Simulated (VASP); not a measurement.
# BeNi (Pm-3m) in VASP: a series of runs

The runs below take BeNi through relaxation of cell and atoms, with PBEsol.

Everything below comes from runs of VASP 6.6.1. Logs are shortened: lines on timing, memory, paths and dates and some standing lists are left out, and cuts for length are marked.

## Step 1: The cell of the first run

It takes space group Pm-3m (No. 221, cubic). Conventional cell: a = 2.584 Å, b = 2.584 Å, c = 2.584 Å, α = 90.00°, β = 90.00°, γ = 90.00°. Be (site symmetry m-3m) has 8 Ni at 2.24 Å and 6 Be at 2.58 Å within 3.0 Å. Within 3.0 Å of Ni (site symmetry m-3m) lie 8 Be at 2.24 Å and 6 Ni at 2.58 Å.

## Step 2: Relaxation of cell and atoms, PBEsol, target pressure 15 GPa, at which the enthalpy is minimised

INCAR

```
PREC = Accurate
ENCUT = 600
EDIFF = 1E-7
ISMEAR = -1
SIGMA = 0.08
LREAL = F
LASPH = T
NELM = 100
ALGO = Normal
ISIF = 3
LWAVE = F
LCHARG = F
GGA = PS
IBRION = 2
NSW = 100
EDIFFG = -0.002
PSTRESS = 150.0
```

KPOINTS

```
Automatic mesh
0
Gamma
  18 18 18
```

POSCAR

```
BeNi
1.0
    2.5835161329      0.0000000000      0.0000000000
    0.0000000000      2.5835161329      0.0000000000
    0.0000000000      0.0000000000      2.5835161329
Be Ni
1 1
Direct
    0.0000000000      0.0000000000      0.0000000000
    0.5000000000      0.5000000000      0.5000000000
```

Potentials or basis: VASP PAW PBE potentials, release 64 (Be, Ni).

On the command line:

```bash
cat potpaw_PBE.64/Be/POTCAR potpaw_PBE.64/Ni/POTCAR > POTCAR
mpirun -np 1 vasp_std > vasp.out
```

OUTCAR:

```text
PREC = Accurate
   ENCUT = 600
   EDIFF = 1E-7
   ISMEAR = -1
   LREAL = F
   LASPH = T
   NELM = 100
   ISIF = 3
   GGA = PS
   IBRION = 2
   NSW = 100
   EDIFFG = -0.002
   PSTRESS = 150.0

 ion  position               nearest neighbor table
   1  0.000  0.000  0.000-   2 2.24   2 2.24   2 2.24   2 2.24   2 2.24   2 2.24   2 2.24   2 2.24

   2  0.500  0.500  0.500-   1 2.24   1 2.24   1 2.24   1 2.24   1 2.24   1 2.24   1 2.24   1 2.24

  LATTYP: Found a simple cubic cell.
 ALAT       =     2.5835161329

  Lattice vectors:

 A1 = (   2.5835161329,   0.0000000000,   0.0000000000)
 A2 = (   0.0000000000,   2.5835161329,   0.0000000000)
 A3 = (   0.0000000000,   0.0000000000,   2.5835161329)

Analysis of symmetry for initial positions (statically):
=====================================================================
 Subroutine PRICEL returns:
 Original cell was already a primitive cell.

 Routine SETGRP: Setting up the symmetry group for a
 simple cubic supercell.

 Subroutine GETGRP returns: Found 48 space group operations
 (whereof 48 operations were pure point group operations)
 out of a pool of 48 trial point group operations.

The static configuration has the point symmetry O_h .

Analysis of symmetry for dynamics (positions and initial velocities):
=====================================================================
 Subroutine PRICEL returns:
 Original cell was already a primitive cell.

 Routine SETGRP: Setting up the symmetry group for a
 simple cubic supercell.

 Subroutine GETGRP returns: Found 48 space group operations
 (whereof 48 operations were pure point group operations)
 out of a pool of 48 trial point group operations.

The dynamic configuration has the point symmetry O_h .

 Subroutine INISYM returns: Found 48 space group operations
 (whereof 48 operations are pure point group operations),
 and found     1 'primitive' translations

----------------------------------------------------------------------------------------

                                     Primitive cell

  volume of cell :      17.2438

  direct lattice vectors                    reciprocal lattice vectors
     2.583516133  0.000000000  0.000000000     0.387069385  0.000000000  0.000000000
     0.000000000  2.583516133  0.000000000     0.000000000  0.387069385  0.000000000
     0.000000000  0.000000000  2.583516133     0.000000000  0.000000000  0.387069385

  length of vectors
     2.583516133  2.583516133  2.583516133     0.387069385  0.387069385  0.387069385

  position of ions in fractional coordinates (direct lattice)
     0.000000000  0.000000000  0.000000000
     0.500000000  0.500000000  0.500000000

  ion indices of the primitive-cell ions
   primitive index   ion index
                 1           1
                 2           2

----------------------------------------------------------------------------------------

 KPOINTS: Automatic mesh

Automatic generation of k-mesh.
 Grid dimensions read from file:
 generate k-points for:   18   18   18

 Generating k-lattice:

  Cartesian coordinates                     Fractional coordinates (reciprocal lattice)
     0.021503855  0.000000000  0.000000000     0.055555556  0.000000000  0.000000000
     0.000000000  0.021503855  0.000000000     0.000000000  0.055555556  0.000000000
     0.000000000  0.000000000  0.021503855     0.000000000  0.000000000  0.055555556

  Length of vectors
     0.021503855  0.021503855  0.021503855

  Shift w.r.t. Gamma in fractional coordinates (k-lattice)
     0.000000000  0.000000000  0.000000000

 Subroutine IBZKPT returns following result:
 ===========================================

 Found    220 irreducible k-points:

 Following reciprocal coordinates:
            Coordinates               Weight
  0.000000  0.000000  0.000000      1.000000
  0.055556  0.000000  0.000000      6.000000
  0.111111  0.000000  0.000000      6.000000
  0.166667  0.000000  0.000000      6.000000
  0.222222  0.000000  0.000000      6.000000
  0.277778  0.000000  0.000000      6.000000
[... 16 lines left out ...]
  0.277778  0.111111  0.000000     24.000000
  0.333333  0.111111  0.000000     24.000000
 [... further k-points ...]
   k-points           NKPTS =    220   k-points in BZ     NKDIM =    220   number of bands    NBANDS=     10
   number of dos      NEDOS =    301   number of ions     NIONS =      2
   total plane-waves  NPLWV =  13824
   dimension x,y,z NGX =    24 NGY =   24 NGZ =   24
   dimension x,y,z NGXF=    48 NGYF=   48 NGZF=   48
   ions per type =               1   1
   NGX,Y,Z   is equivalent  to a cutoff of  15.44, 15.44, 15.44 a.u.
   NGXF,Y,Z  is equivalent  to a cutoff of  30.89, 30.89, 30.89 a.u.
 SYSTEM =  unknown system
   PREC   = accura    normal or accurate (medium, high low for compatibility)
   ISTART =      0    job   : 0-new  1-cont  2-samecut
   ICHARG =      2    charge: 1-file 2-atom 10-const
   ISPIN  =      1    spin polarized calculation?
   LNONCOLLINEAR =      F non collinear calculations
   LSORBIT =      F    spin-orbit coupling
   LASPH  =      T    aspherical Exc in radial PAW
   ENCUT  =  600.0 eV  44.10 Ry    6.64 a.u.   5.16  5.16  5.16*2*pi/ulx,y,z
   NELM   =    100;   NELMIN=  2; NELMDL= -5     # of ELM steps
   EDIFF  = 0.1E-06   stopping-criterion for ELM
   LREAL  =      F    real-space projection
   EDIFFG = -.2E-02   stopping-criterion for IOM
   NSW    =    100    number of steps for IOM
   IBRION =      2    ionic relax: 0-MD 1-quasi-New 2-CG
   NFREE  =      1    steps in history (QN), initial steepest desc. (CG)
   ISIF   =      3    stress and relaxation
   ISYM   =      2    0-nonsym 1-usesym 2-fastsym
   POTIM  = 0.5000    time-step for ionic-motion
   TEBEG  =    0.0;   TEEND  =   0.0 temperature during run
   PSTRESS=  150.0 pullay stress
   NELECT =      12.0000    total number of electrons
   NUPDOWN=      -1.0000    fix difference up-down
   EMIN   =  10.00;   EMAX   =-10.00  energy-range for DOS
   EFERMI =   0.00;   METHOD = LEGACY
   ISMEAR =    -1;   SIGMA  =   0.08  broadening in eV -4-tet -1-fermi 0-gaus
   EFERMI_NEDOS =   21; number of points for ismear=-14 and -15
   IALGO  =     38    algorithm
   IMIX   =      4    mixing-type and parameters
     AMIX     =   0.40;   BMIX     =  1.00
     AMIX_MAG =   1.60;   BMIX_MAG =  1.00
  volume/ion in A,a.u.               =       8.62        58.18
  Fermi-wavevector in a.u.,A,eV,Ry     =   1.450744  2.741508 28.635606  2.104658
  Thomas-Fermi vector in A             =   2.568321
   LORBIT       =      0    0 simple, 1 ext, 2 COOP (PROOUT), +10 PAW based schemes
   GGA     = PS    functional components
   LHFCALC =     F    Hartree Fock is set to
   AEXX    =    0.0000 exact exchange contribution
   IVDW    =     0    specifies the selected vdW correction
   LEPSILON=     F    determine dielectric tensor
   LRPA    =     F    only Hartree local field effects (RPA)
 conjugate gradient relaxation of ions
 non-spin polarized calculation
  energy-cutoff  :      600.00
  volume of cell :       17.24
 maximum number of plane-waves:       591
 NGX is ok and might be reduce to    24
   NGX = 11   NGY = 11   NGZ = 11

--------------------------------------- Ionic step        1  -------------------------------------------

 number of electron      12.0000003 magnetization

 Free energy of the ion-electron system (eV)
  ---------------------------------------------------
  ext. energy  EPLUGINS =         0.00000000
  ---------------------------------------------------
  free energy    TOTEN  =       -11.12590807 eV

  energy without entropy =      -11.10683731  energy(sigma->0) =      -11.11637269

 E-fermi :   9.2071     XC(G=0): -12.6556

 val. band max:        9.2048533892   @ k =   0.5000   0.1111   0.0556
 cond. band min:       9.2089743777   @ k =   0.5000   0.0556   0.0556
 fundamental gap:      0.0041209884
 Fermi energy:         9.2070520642

 k-point     1 :       0.0000    0.0000    0.0000
  band No.  band energies     occupation
      1      -1.2852      2.00000
      2       5.5303      2.00000
      3       5.5303      2.00000
      4       7.8705      2.00000
      5       7.8705      2.00000
      6       7.8705      2.00000
      7      16.2270      0.00000
      8      16.2270      0.00000
      9      16.2270      0.00000
     10      23.5942      0.00000
[... 287 lines left out ...]
 k-point    24 :       0.3333    0.1111    0.0000
  band No.  band energies     occupation
      1       1.0618      2.00000
      2       5.3007      2.00000
      3       5.9127      2.00000
      4       6.9617      2.00000
      5       7.0846      2.00000
      6       7.8349      2.00000
      7      10.4817      0.00000
      8      17.7851      0.00000
      9      19.4351      0.00000
     10      25.0549      0.00000

 [... further k-points ...]
[... 5 lines left out ...]
  --------------------------------------------------------------------------------------
  -------------------------------------------------------------------------------------
  Total        0.0250257      0.0250257      0.0250257     -0.0000000      0.0000000     -0.0000000
  in kB        2.3252184      2.3252184      2.3252184     -0.0000000      0.0000000     -0.0000000
  external PRESSURE =    -147.6747816 kB  Pullay stress =     150.0000000 kB
[... 175 lines left out ...]
  enthalpy is  TOTEN    =        -9.5649650622 eV   P V=        1.5129380703

--------------------------------------- Ionic step        6  -------------------------------------------

 number of electron      12.0000000 magnetization

 Free energy of the ion-electron system (eV)
  ---------------------------------------------------
  ext. energy  EPLUGINS =         0.00000000
  ---------------------------------------------------
  free energy    TOTEN  =       -11.07677407 eV

  energy without entropy =      -11.05915129  energy(sigma->0) =      -11.06796268

 E-fermi :  10.0894     XC(G=0): -12.9881

 val. band max:       10.0892750364   @ k =   0.5000   0.1667   0.0556
 cond. band min:      10.1001153114   @ k =   0.5000   0.1111   0.0000
 fundamental gap:      0.0108402750
 Fermi energy:        10.0893599001

 k-point     1 :       0.0000    0.0000    0.0000
  band No.  band energies     occupation
      1      -0.8709      2.00000
      2       6.0536      2.00000
      3       6.0536      2.00000
      4       8.6355      2.00000
      5       8.6355      2.00000
      6       8.6355      2.00000
      7      17.3473      0.00000
      8      17.3473      0.00000
      9      17.3473      0.00000
     10      24.9979      0.00000
[... 287 lines left out ...]
 k-point    24 :       0.3333    0.1111    0.0000
  band No.  band energies     occupation
      1       1.5468      2.00000
      2       5.8739      2.00000
      3       6.4759      2.00000
      4       7.6327      2.00000
      5       7.7678      2.00000
      6       8.5959      2.00000
      7      11.4449      0.00000
      8      19.0417      0.00000
      9      20.7458      0.00000
     10      26.4992      0.00000

 [... further k-points ...]
[... 5 lines left out ...]
  --------------------------------------------------------------------------------------
  -------------------------------------------------------------------------------------
  Total        1.5130774      1.5130774      1.5130774      0.0000000     -0.0000000      0.0000000
  in kB      150.1265458    150.1265458    150.1265458      0.0000000     -0.0000000      0.0000000
  external PRESSURE =       0.1265458 kB  Pullay stress =     150.0000000 kB
[... 17 lines left out ...]
  FREE ENERGIE OF THE ION-ELECTRON SYSTEM (eV)
  ---------------------------------------------------
  free  energy   TOTEN  =       -11.0767740652 eV

  energy  without entropy=      -11.0591512854  energy(sigma->0) =      -11.06796268

  enthalpy is  TOTEN    =        -9.5649720982 eV   P V=        1.5118019670

 reached required accuracy - stopping structural energy minimisation
```

It took 92 s on 1 thread of AMD EPYC 9R45 (Zen 5), shared host; peak memory 0.16 GiB.

Results:

| Quantity | Value |
| --- | --- |
| Free energy | -11.0768 eV |
| Relaxed volume | 8.07 Å³/atom |
| Relaxed cell | a = 2.528 Å, b = 2.528 Å, c = 2.528 Å, α = 90.00°, β = 90.00°, γ = 90.00° |
| Space group after relaxing (to 0.1 Å) | Pm-3m (No. 221) |
| Energy change on relaxing (the run minimises the enthalpy) | +24.6 meV/atom |
| Ionic steps | 6 |
| Pressure after relaxing | 15.0 GPa |
| Band gap on the k mesh | zero (bands 6 and 7 overlap by 6.74 eV) |

The path:
```csv
step,energy change (eV),largest force (eV/Å),pressure (GPa),volume (Å³)
1,0.0000,0.0000,0.23,17.24
2,0.1609,0.0000,29.71,15.34
3,0.0486,0.0000,14.93,16.15
4,0.0506,0.0000,15.26,16.13
5,0.0480,0.0000,14.82,16.16
6,0.0491,0.0000,15.01,16.15
```

Final structure:
```xyz
2
Lattice="2.5276 0.0000 0.0000 0.0000 2.5276 0.0000 0.0000 0.0000 2.5276" Properties=species:S:1:pos:R:3 pbc="T T T"
Be    0.0000    0.0000    0.0000
Ni    1.2638    1.2638    1.2638
```

Levels at points of the mesh, in eV from the Fermi level:
```csv
k point,band 3,band 4,band 5,band 6,band 7,band 8,band 9,band 10
"(0.00, 0.00, 0.00)",-4.04,-1.45,-1.45,-1.45,7.26,7.26,7.26,14.91
"(0.50, 0.00, 0.00)",-3.56,-2.61,-2.61,-1.36,0.02,12.30,12.30,15.44
"(0.50, 0.50, 0.00)",-2.36,-2.36,-2.18,-2.18,-0.81,5.41,6.52,12.57
"(0.50, 0.50, 0.50)",-5.15,-0.76,-0.76,5.93,5.93,5.93,6.47,6.47
```

Caveat: the cell is relaxed towards a set pressure, so the run minimises the enthalpy, not the energy; the PAW data sets were made with another functional, which shifts forces and pressure a little.

## Step 3: Relaxation of cell and atoms, PBEsol

This run uses another cell than the first one, of 8.66 Å³/atom.

INCAR

```
PREC = Accurate ; ENCUT = 600
EDIFF = 1E-6 ; ISMEAR = -1
SIGMA = 0.08 ; LREAL = F
LASPH = T ; NELM = 100
ALGO = Normal ; ISIF = 3
LWAVE = F ; LCHARG = F
GGA = PS ; IBRION = 2
NSW = 100 ; EDIFFG = -0.002
```

KPOINTS

```
regular mesh
0
Gamma
  18 18 18
```

POSCAR

```
BeNi
1.0
    2.5869995900      0.0000000000      0.0000000000
    0.0000000000      2.5869995900      0.0000000000
    0.0000000000      0.0000000000      2.5869995900
Be Ni
1 1
Direct
    0.0000000000      0.0000000000      0.0000000000
    0.5000000000      0.5000000000      0.5000000000
```

Potentials or basis: VASP PAW PBE potentials, release 64 (Be, Ni).

On the command line:

```bash
cat potpaw_PBE.64/Be/POTCAR potpaw_PBE.64/Ni/POTCAR > POTCAR
mpirun -np 1 vasp_std > vasp.out
```

OUTCAR:

```text
PREC = Accurate
   ENCUT = 600
   EDIFF = 1E-6
   ISMEAR = -1
   LREAL = F
   LASPH = T
   NELM = 100
   ISIF = 3
   GGA = PS
   IBRION = 2
   NSW = 100
   EDIFFG = -0.002

 ion  position               nearest neighbor table
   1  0.000  0.000  0.000-   2 2.24   2 2.24   2 2.24   2 2.24   2 2.24   2 2.24   2 2.24   2 2.24

   2  0.500  0.500  0.500-   1 2.24   1 2.24   1 2.24   1 2.24   1 2.24   1 2.24   1 2.24   1 2.24

  LATTYP: Found a simple cubic cell.
 ALAT       =     2.5869995900

  Lattice vectors:

 A1 = (   2.5869995900,   0.0000000000,   0.0000000000)
 A2 = (   0.0000000000,   2.5869995900,   0.0000000000)
 A3 = (   0.0000000000,   0.0000000000,   2.5869995900)

Analysis of symmetry for initial positions (statically):
=====================================================================
 Subroutine PRICEL returns:
[... 257 lines left out ...]
 cond. band min:       9.1976743125   @ k =   0.5000   0.0556   0.0556
 fundamental gap:      0.0041028933
 Fermi energy:         9.1959651843

 k-point     1 :       0.0000    0.0000    0.0000
  band No.  band energies     occupation
      1      -1.2904      2.00000
      2       5.5237      2.00000
      3       5.5237      2.00000
      4       7.8609      2.00000
      5       7.8609      2.00000
      6       7.8609      2.00000
      7      16.2127      0.00000
      8      16.2127      0.00000
      9      16.2127      0.00000
     10      23.5763      0.00000
[... 287 lines left out ...]
 k-point    24 :       0.3333    0.1111    0.0000
  band No.  band energies     occupation
      1       1.0557      2.00000
      2       5.2935      2.00000
      3       5.9056      2.00000
      4       6.9533      2.00000
      5       7.0760      2.00000
      6       7.8254      2.00000
      7      10.4695      0.00000
      8      17.7691      0.00000
      9      19.4184      0.00000
     10      25.0362      0.00000

 [... further k-points ...]
[... 5 lines left out ...]
  --------------------------------------------------------------------------------------
  -------------------------------------------------------------------------------------
  Total        0.0033375      0.0033375      0.0033375      0.0000000     -0.0000000     -0.0000000
  in kB        0.3098322      0.3098322      0.3098322      0.0000000     -0.0000000     -0.0000000
  external PRESSURE =       0.3098322 kB  Pullay stress =       0.0000000 kB
[... 17 lines left out ...]
  FREE ENERGIE OF THE ION-ELECTRON SYSTEM (eV)
  ---------------------------------------------------
  free  energy   TOTEN  =       -11.1259464313 eV

  energy  without entropy=      -11.1068564885  energy(sigma->0) =      -11.11640146

 reached required accuracy - stopping structural energy minimisation
```

OSZICAR:

```text
N       E                     dE             d eps       ncg     rms          rms(c)
DAV:   1     0.365326951481E+02    0.36533E+02   -0.69943E+03  4424   0.171E+03
DAV:   2    -0.126514935304E+02   -0.49184E+02   -0.46778E+02  4424   0.215E+02
[... 19 lines left out ...]
       N       E                     dE             d eps       ncg     rms          rms(c)
DAV:   1    -0.111262993874E+02   -0.36889E-03   -0.46126E-03  4838   0.122E+00    0.169E-01
DAV:   2    -0.111264986832E+02   -0.19930E-03   -0.11386E-02  4914   0.170E+00    0.186E-01
DAV:   3    -0.111259578099E+02    0.54087E-03   -0.40886E-03  4904   0.103E+00    0.251E-02
DAV:   4    -0.111259463214E+02    0.11489E-04   -0.28489E-05  4754   0.645E-02    0.192E-03
DAV:   5    -0.111259464313E+02   -0.10989E-06   -0.49251E-07  2652   0.916E-03
   3 F= -.11125946E+02 E0= -.11116401E+02  d E =-.100219E-03
```

CONTCAR:

```text
BeNi
   1.00000000000000
     2.5842592657927024    0.0000000000000000    0.0000000000000000
    -0.0000000000000000    2.5842592657927024    0.0000000000000000
     0.0000000000000000    0.0000000000000000    2.5842592657927024
  Be              Ni
     1     1
Direct
     0.0000000000000000    0.0000000000000000    0.0000000000000000
     0.5000000000000000    0.5000000000000000    0.5000000000000000

  0.00000000E+00  0.00000000E+00  0.00000000E+00
  0.00000000E+00  0.00000000E+00  0.00000000E+00
```

Run time: 45 s. Hardware: 1 thread of AMD EPYC 9R45 (Zen 5), shared host; peak memory 0.16 GiB.

Results:

- Free energy: -11.1259 eV
- Relaxed volume: 8.63 Å³/atom
- Relaxed cell: a = 2.584 Å, b = 2.584 Å, c = 2.584 Å, α = 90.00°, β = 90.00°, γ = 90.00°
- Space group after relaxing (to 0.1 Å): Pm-3m (No. 221)
- Energy gained by relaxing: 0.1 meV/atom
- Ionic steps: 3
- Pressure after relaxing: 0.0 GPa
- Band gap on the k mesh: zero (bands 6 and 7 overlap by 6.48 eV)

Step by step:
```tsv
step	energy change (eV)	largest force (eV/Å)	pressure (GPa)	volume (Å³)
1	0.0000	0.0000	-0.55	17.31
2	-0.0001	0.0000	0.24	17.24
3	-0.0001	0.0000	0.03	17.26
```

Final structure:
```
CELL_PARAMETERS angstrom
2.58426 0.00000 0.00000
0.00000 2.58426 0.00000
0.00000 0.00000 2.58426
ATOMIC_POSITIONS crystal
Be 0.00000 0.00000 0.00000
Ni 0.50000 0.50000 0.50000
```

Caveat: the PAW data sets were made with another functional, which shifts forces and pressure a little.
